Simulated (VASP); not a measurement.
# TiAu (P4/nmm) in VASP: relaxation of cell and atoms with PBEsol

Aim: the relaxation of cell and atoms of TiAu with PBEsol.

Everything below comes from runs of VASP 6.6.1. Logs are shortened: lines on timing, memory, paths and dates and some standing lists are left out, and cuts for length are marked.

## 1. The cell of the first run

Symmetry: P4/nmm, No. 129, tetragonal system. The conventional cell has a = 3.322 Å, b = 3.322 Å, c = 6.103 Å, α = 90.00°, β = 90.00°, γ = 90.00°. Ti (site symmetry 4mm) has 6 Au at 2.72 to 3.08 Å and 8 Ti at 2.87 to 3.32 Å within 3.6 Å. Within 3.6 Å of Au (site symmetry 4mm) lie 6 Ti at 2.72 to 3.08 Å and 8 Au at 2.90 to 3.32 Å.

## 2. Relaxation of cell and atoms, PBEsol, collinear spin

The input, INCAR:

```
  PREC = Accurate
  ENCUT = 500
  EDIFF = 1E-7
  ISMEAR = -1
  SIGMA = 0.05
  LREAL = False
  LASPH = True
  NELM = 200
  ALGO = Normal
  ISIF = 3
  LWAVE = False
  LCHARG = False
  ISPIN = 2
  MAGMOM = 0.2 0.2 0.2 0.2
  LORBIT = 11
  LMAXMIX = 4
  GGA = PS
  IBRION = 2
  NSW = 70
  EDIFFG = -0.001
  GGA_COMPAT = False
  NELMIN = 4
  KPAR = 4
```

The input, KPOINTS:

```
Automatic mesh
0
Gamma
  11 11 6
```

The input, POSCAR:

```
TiAu
1.0
    3.3222621800      0.0000000000      0.0000000000
    0.0000000000      3.3222621800      0.0000000000
    0.0000000000      0.0000000000      6.1029219600
Ti Au
2 2
Direct
    0.0000000000      0.5000000000      0.8644988500
    0.5000000000      0.0000000000      0.1355011500
    0.0000000000      0.5000000000      0.3603448500
    0.5000000000      0.0000000000      0.6396551500
```

Potentials or basis: VASP PAW PBE potentials, release 64 (Ti_sv, Au).

Run with:

```console
$ cat potpaw_PBE.64/Ti_sv/POTCAR potpaw_PBE.64/Au/POTCAR > POTCAR
$ mpirun -np 4 vasp_std > vasp.out
```

OUTCAR:

```text
PREC = Accurate
   ENCUT = 500
   EDIFF = 1E-7
   ISMEAR = -1
   LREAL = False
   LASPH = True
   NELM = 200
   ISIF = 3
   ISPIN = 2
   LORBIT = 11
   GGA = PS
   IBRION = 2
   NSW = 70
   EDIFFG = -0.001
   NELMIN = 4

 ion  position               nearest neighbor table
   1  0.000  0.500  0.864-   4 2.72   4 2.72   4 2.72   4 2.72   2 2.87   2 2.87   2 2.87   2 2.87
                             3 3.03   3 3.08
   2  0.500  0.000  0.136-   3 2.72   3 2.72   3 2.72   3 2.72   1 2.87   1 2.87   1 2.87   1 2.87
                             4 3.03   4 3.08
   3  0.000  0.500  0.360-   2 2.72   2 2.72   2 2.72   2 2.72   4 2.90   4 2.90   4 2.90   4 2.90
                             1 3.03   1 3.08
   4  0.500  0.000  0.640-   1 2.72   1 2.72   1 2.72   1 2.72   3 2.90   3 2.90   3 2.90   3 2.90
                             2 3.03   2 3.08

  LATTYP: Found a simple tetragonal cell.
 ALAT       =     3.3222621800
 C/A-ratio  =     1.8369778270

  Lattice vectors:

 A1 = (   3.3222621800,   0.0000000000,   0.0000000000)
 A2 = (   0.0000000000,   3.3222621800,   0.0000000000)
 A3 = (   0.0000000000,   0.0000000000,   6.1029219600)

Analysis of symmetry for initial positions (statically):
=====================================================================
 Subroutine PRICEL returns:
 Original cell was already a primitive cell.

 Routine SETGRP: Setting up the symmetry group for a
 simple tetragonal supercell.

 Subroutine GETGRP returns: Found 16 space group operations
 (whereof  8 operations were pure point group operations)
 out of a pool of 16 trial point group operations.

The static configuration has the point symmetry D_2d.
 The point group associated with its full space group is D_4h.

Analysis of symmetry for dynamics (positions and initial velocities):
=====================================================================
 Subroutine PRICEL returns:
 Original cell was already a primitive cell.

 Routine SETGRP: Setting up the symmetry group for a
 simple tetragonal supercell.

 Subroutine GETGRP returns: Found 16 space group operations
 (whereof  8 operations were pure point group operations)
 out of a pool of 16 trial point group operations.

The dynamic configuration has the point symmetry D_2d.
 The point group associated with its full space group is D_4h.

Analysis of structural, dynamic, and magnetic symmetry:
=====================================================================
 Subroutine PRICEL returns:
 Original cell was already a primitive cell.

 Routine SETGRP: Setting up the symmetry group for a
 simple tetragonal supercell.

 Subroutine GETGRP returns: Found 16 space group operations
 (whereof  8 operations were pure point group operations)
 out of a pool of 16 trial point group operations.

The overall configuration has the point symmetry D_2d.
 The point group associated with its full space group is D_4h.

 Subroutine INISYM returns: Found 16 space group operations
 (whereof  8 operations are pure point group operations),
 and found     1 'primitive' translations

----------------------------------------------------------------------------------------

                                     Primitive cell

  volume of cell :      67.3605

  direct lattice vectors                    reciprocal lattice vectors
     3.322262180  0.000000000  0.000000000     0.300999724  0.000000000  0.000000000
     0.000000000  3.322262180  0.000000000     0.000000000  0.300999724  0.000000000
     0.000000000  0.000000000  6.102921960     0.000000000  0.000000000  0.163855938

  length of vectors
     3.322262180  3.322262180  6.102921960     0.300999724  0.300999724  0.163855938

  position of ions in fractional coordinates (direct lattice)
     0.000000000  0.500000000  0.864498850
     0.500000000  0.000000000  0.135501150
     0.000000000  0.500000000  0.360344850
     0.500000000  0.000000000  0.639655150

  ion indices of the primitive-cell ions
   primitive index   ion index
                 1           1
                 2           2
                 3           3
                 4           4

[... 33 lines left out ...]
  0.454545  0.000000  0.000000      4.000000
[... 16 lines left out ...]
  0.090909  0.000000  0.166667      8.000000
  0.181818  0.000000  0.166667      8.000000
 [... further k-points ...]
   k-points           NKPTS =     84   k-points in BZ     NKDIM =     84   number of bands    NBANDS=     27
   number of dos      NEDOS =    301   number of ions     NIONS =      4
   total plane-waves  NPLWV =  27648
   dimension x,y,z NGX =    24 NGY =   24 NGZ =   48
   dimension x,y,z NGXF=    48 NGYF=   48 NGZF=   96
   ions per type =               2   2
   NGX,Y,Z   is equivalent  to a cutoff of  12.01, 12.01, 13.08 a.u.
   NGXF,Y,Z  is equivalent  to a cutoff of  24.02, 24.02, 26.15 a.u.
 SYSTEM =  unknown system
   PREC   = accura    normal or accurate (medium, high low for compatibility)
   ISTART =      0    job   : 0-new  1-cont  2-samecut
   ICHARG =      2    charge: 1-file 2-atom 10-const
   ISPIN  =      2    spin polarized calculation?
   LNONCOLLINEAR =      F non collinear calculations
   LSORBIT =      F    spin-orbit coupling
   LASPH  =      T    aspherical Exc in radial PAW
   ENCUT  =  500.0 eV  36.75 Ry    6.06 a.u.   6.06  6.06 11.13*2*pi/ulx,y,z
   NELM   =    200;   NELMIN=  4; NELMDL= -5     # of ELM steps
   EDIFF  = 0.1E-06   stopping-criterion for ELM
   LREAL  =      F    real-space projection
   EDIFFG = -.1E-02   stopping-criterion for IOM
   NSW    =     70    number of steps for IOM
   IBRION =      2    ionic relax: 0-MD 1-quasi-New 2-CG
   NFREE  =      1    steps in history (QN), initial steepest desc. (CG)
   ISIF   =      3    stress and relaxation
   ISYM   =      2    0-nonsym 1-usesym 2-fastsym
   POTIM  = 0.5000    time-step for ionic-motion
   TEBEG  =    0.0;   TEEND  =   0.0 temperature during run
   PSTRESS=    0.0 pullay stress
   NELECT =      46.0000    total number of electrons
   NUPDOWN=      -1.0000    fix difference up-down
   EMIN   =  10.00;   EMAX   =-10.00  energy-range for DOS
   EFERMI =   0.00;   METHOD = LEGACY
   ISMEAR =    -1;   SIGMA  =   0.05  broadening in eV -4-tet -1-fermi 0-gaus
   EFERMI_NEDOS =   21; number of points for ismear=-14 and -15
   IALGO  =     38    algorithm
   IMIX   =      4    mixing-type and parameters
     AMIX     =   0.40;   BMIX     =  1.00
     AMIX_MAG =   1.60;   BMIX_MAG =  1.00
  volume/ion in A,a.u.               =      16.84       113.64
  Fermi-wavevector in a.u.,A,eV,Ry     =   1.441647  2.724318 28.277611  2.078346
  Thomas-Fermi vector in A             =   2.560256
   LORBIT       =     11    0 simple, 1 ext, 2 COOP (PROOUT), +10 PAW based schemes
   GGA     = PS    functional components
   LHFCALC =     F    Hartree Fock is set to
   AEXX    =    0.0000 exact exchange contribution
   IVDW    =     0    specifies the selected vdW correction
   LEPSILON=     F    determine dielectric tensor
   LRPA    =     F    only Hartree local field effects (RPA)
 conjugate gradient relaxation of ions
 spin polarized calculation
  energy-cutoff  :      500.00
  volume of cell :       67.36
 maximum number of plane-waves:      1737
   NGX = 13   NGY = 13   NGZ = 23

--------------------------------------- Ionic step        1  -------------------------------------------

 number of electron      46.0000013 magnetization       0.0000009

 number of electron      46.0000013 magnetization      -0.0000265

 Free energy of the ion-electron system (eV)
  ---------------------------------------------------
  ext. energy  EPLUGINS =         0.00000000
  ---------------------------------------------------
  free energy    TOTEN  =       -26.40355617 eV

  energy without entropy =      -26.38542727  energy(sigma->0) =      -26.39449172

------------------------ aborting loop because EDIFF is reached ----------------------------------------

  FORCE on cell =-STRESS in cart. coord.  units (eV):
  Direction    XX          YY          ZZ          XY          YZ          ZX
  --------------------------------------------------------------------------------------
  -------------------------------------------------------------------------------------
  Total       -1.5517393     -1.5517393     -1.9277641      0.0000000     -0.0000000      0.0000000
  in kB      -36.9082724    -36.9082724    -45.8520588      0.0000000     -0.0000000      0.0000000
  external PRESSURE =     -39.8895345 kB  Pullay stress =       0.0000000 kB
[... 27 lines left out ...]
 number of electron      45.9999998 magnetization       0.0000015

 number of electron      45.9999998 magnetization      -0.0000002

 E-fermi :  10.0527     XC(G=0): -12.7246

 val. band max:       10.0481255807   @ k =   0.3636   0.1818   0.0000
 cond. band min:      10.0585838179   @ k =   0.1818   0.0909   0.5000
 fundamental gap:      0.0104582371
 Fermi energy:        10.0526875139

 spin component 1

 k-point     1 :       0.0000    0.0000    0.0000
  band No.  band energies     occupation
      1     -46.6942      1.00000
      2     -46.5763      1.00000
      3     -23.1621      1.00000
      4     -23.0377      1.00000
      5     -23.0377      1.00000
      6     -22.9293      1.00000
[... 1506 lines left out ...]
  FREE ENERGIE OF THE ION-ELECTRON SYSTEM (eV)
  ---------------------------------------------------
  free  energy   TOTEN  =       -26.4260240168 eV

  energy  without entropy=      -26.4083512604  energy(sigma->0) =      -26.41718764

[... ionic steps 4 to 12 ...]

--------------------------------------- Ionic step       13  -------------------------------------------

 number of electron      46.0000005 magnetization      -0.0000000

 number of electron      46.0000005 magnetization       0.0000000
[... 75 lines left out ...]
--------------------------------------- Ionic step       15  -------------------------------------------

 number of electron      46.0000005 magnetization       0.0000000

 Free energy of the ion-electron system (eV)
  ---------------------------------------------------
  ext. energy  EPLUGINS =         0.00000000
  ---------------------------------------------------
  free energy    TOTEN  =       -26.42730654 eV

  energy without entropy =      -26.40985013  energy(sigma->0) =      -26.41857833

 E-fermi :   9.5516     XC(G=0): -12.5309

 val. band max:        9.5365217205   @ k =   0.2727   0.1818   0.1667
 cond. band min:       9.5516990240   @ k =   0.1818   0.0909   0.5000
 fundamental gap:      0.0151773035
 Fermi energy:         9.5516252435

 spin component 1

 k-point     1 :       0.0000    0.0000    0.0000
  band No.  band energies     occupation
      1     -47.2644      1.00000
      2     -47.1614      1.00000
      3     -23.7120      1.00000
      4     -23.6028      1.00000
      5     -23.6028      1.00000
      6     -23.5055      1.00000
[... 1466 lines left out ...]
  FREE ENERGIE OF THE ION-ELECTRON SYSTEM (eV)
  ---------------------------------------------------
  free  energy   TOTEN  =       -26.4273065377 eV

  energy  without entropy=      -26.4098501284  energy(sigma->0) =      -26.41857833

 reached required accuracy - stopping structural energy minimisation

 total charge

# of ion       s       p       d       tot
------------------------------------------
    1        2.213   6.146   1.851  10.210
    2        2.213   6.146   1.851  10.210
    3        0.715   0.461   8.617   9.793
    4        0.715   0.461   8.617   9.793
--------------------------------------------------
tot          5.855  13.214  20.936  40.005

 magnetization (x)

# of ion       s       p       d       tot
------------------------------------------
    1       -0.000   0.000  -0.000  -0.000
    2       -0.000   0.000  -0.000  -0.000
    3        0.000   0.000  -0.000   0.000
    4        0.000   0.000  -0.000   0.000
--------------------------------------------------
tot          0.000   0.000  -0.000  -0.000
```

Run time: 12 min. Hardware: 4 MPI ranks of Oxide Virtual Turin-like, shared host; peak memory 0.35 GiB.

What came out:

```
Free energy                                           : -26.4273 eV
Relaxed volume                                        : 16.40 Å³/atom
Relaxed cell                                          : a = 3.305 Å, b = 3.305 Å, c = 6.007 Å, α = 90.00°, β = 90.00°, γ = 90.00°
Space group after relaxing (to 0.1 Å)                 : P4/nmm (No. 129)
Energy gained by relaxing                             : 5.9 meV/atom
Ionic steps                                           : 15
Pressure after relaxing                               : 0.0 GPa
Band gap on the k mesh                                : zero (filled and empty bands overlap)
Net moment                                            : 0.00 μB per cell
Valence electrons inside the program's atomic spheres : Ti 10.21; Au 9.79
```

The path:
| step | energy change (eV) | largest force (eV/Å) | pressure (GPa) | volume (Å³) |
| --- | --- | --- | --- | --- |
| 1 | 0.0000 | 0.0173 | -3.99 | 67.36 |
| 2 | 0.0206 | 0.1570 | 6.34 | 63.35 |
| 3 | -0.0225 | 0.0587 | 0.00 | 65.64 |
| 4 | -0.0225 | 0.0600 | 0.09 | 65.60 |
| 5 | -0.0234 | 0.0249 | 0.08 | 65.59 |
| 6 | -0.0236 | 0.0339 | 0.07 | 65.58 |
| 7 | -0.0237 | 0.0220 | -0.08 | 65.65 |
| 8 | -0.0237 | 0.0162 | -0.16 | 65.68 |
| 9 | -0.0237 | 0.0015 | -0.04 | 65.64 |
| 10 | -0.0237 | 0.0032 | -0.01 | 65.63 |
| 11 | -0.0237 | 0.0029 | -0.01 | 65.63 |
| 12 | -0.0237 | 0.0015 | -0.02 | 65.63 |
| 13 | -0.0237 | 0.0024 | -0.02 | 65.63 |
| 14 | -0.0238 | 0.0011 | -0.01 | 65.62 |
| 15 | -0.0238 | 0.0010 | 0.00 | 65.62 |

Final structure:
```xyz
4
Lattice="3.3050 0.0000 0.0000 0.0000 3.3050 0.0000 0.0000 0.0000 6.0074" Properties=species:S:1:pos:R:3 pbc="T T T"
Ti    0.0000    1.6525    5.1943
Ti    1.6525    0.0000    0.8131
Au    0.0000    1.6525    2.1701
Au    1.6525    0.0000    3.8373
```

Levels at points of the mesh, in eV from the Fermi level:
Spin up:
```tsv
k point	band 21	band 22	band 23	band 24	band 25	band 26
(0.00, 0.00, 0.00)	-2.12	-0.94	0.53	0.53	1.33	1.47
(0.00, 0.00, 0.50)	-1.35	-0.71	0.68	0.68	1.34	1.42
```
Spin down:
```
           k point  band 20  band 21  band 22  band 23  band 24  band 25  band 26  band 27
(0.00, 0.00, 0.00)    -3.73    -2.12    -0.94     0.53     0.53     1.33     1.47     2.27
(0.00, 0.00, 0.50)    -3.78    -1.35    -0.71     0.68     0.68     1.34     1.42     1.42
```

Caveat: the PAW data sets were made with another functional, which shifts forces and pressure a little; spin-orbit coupling is left out, which moves the levels of the heavy elements.
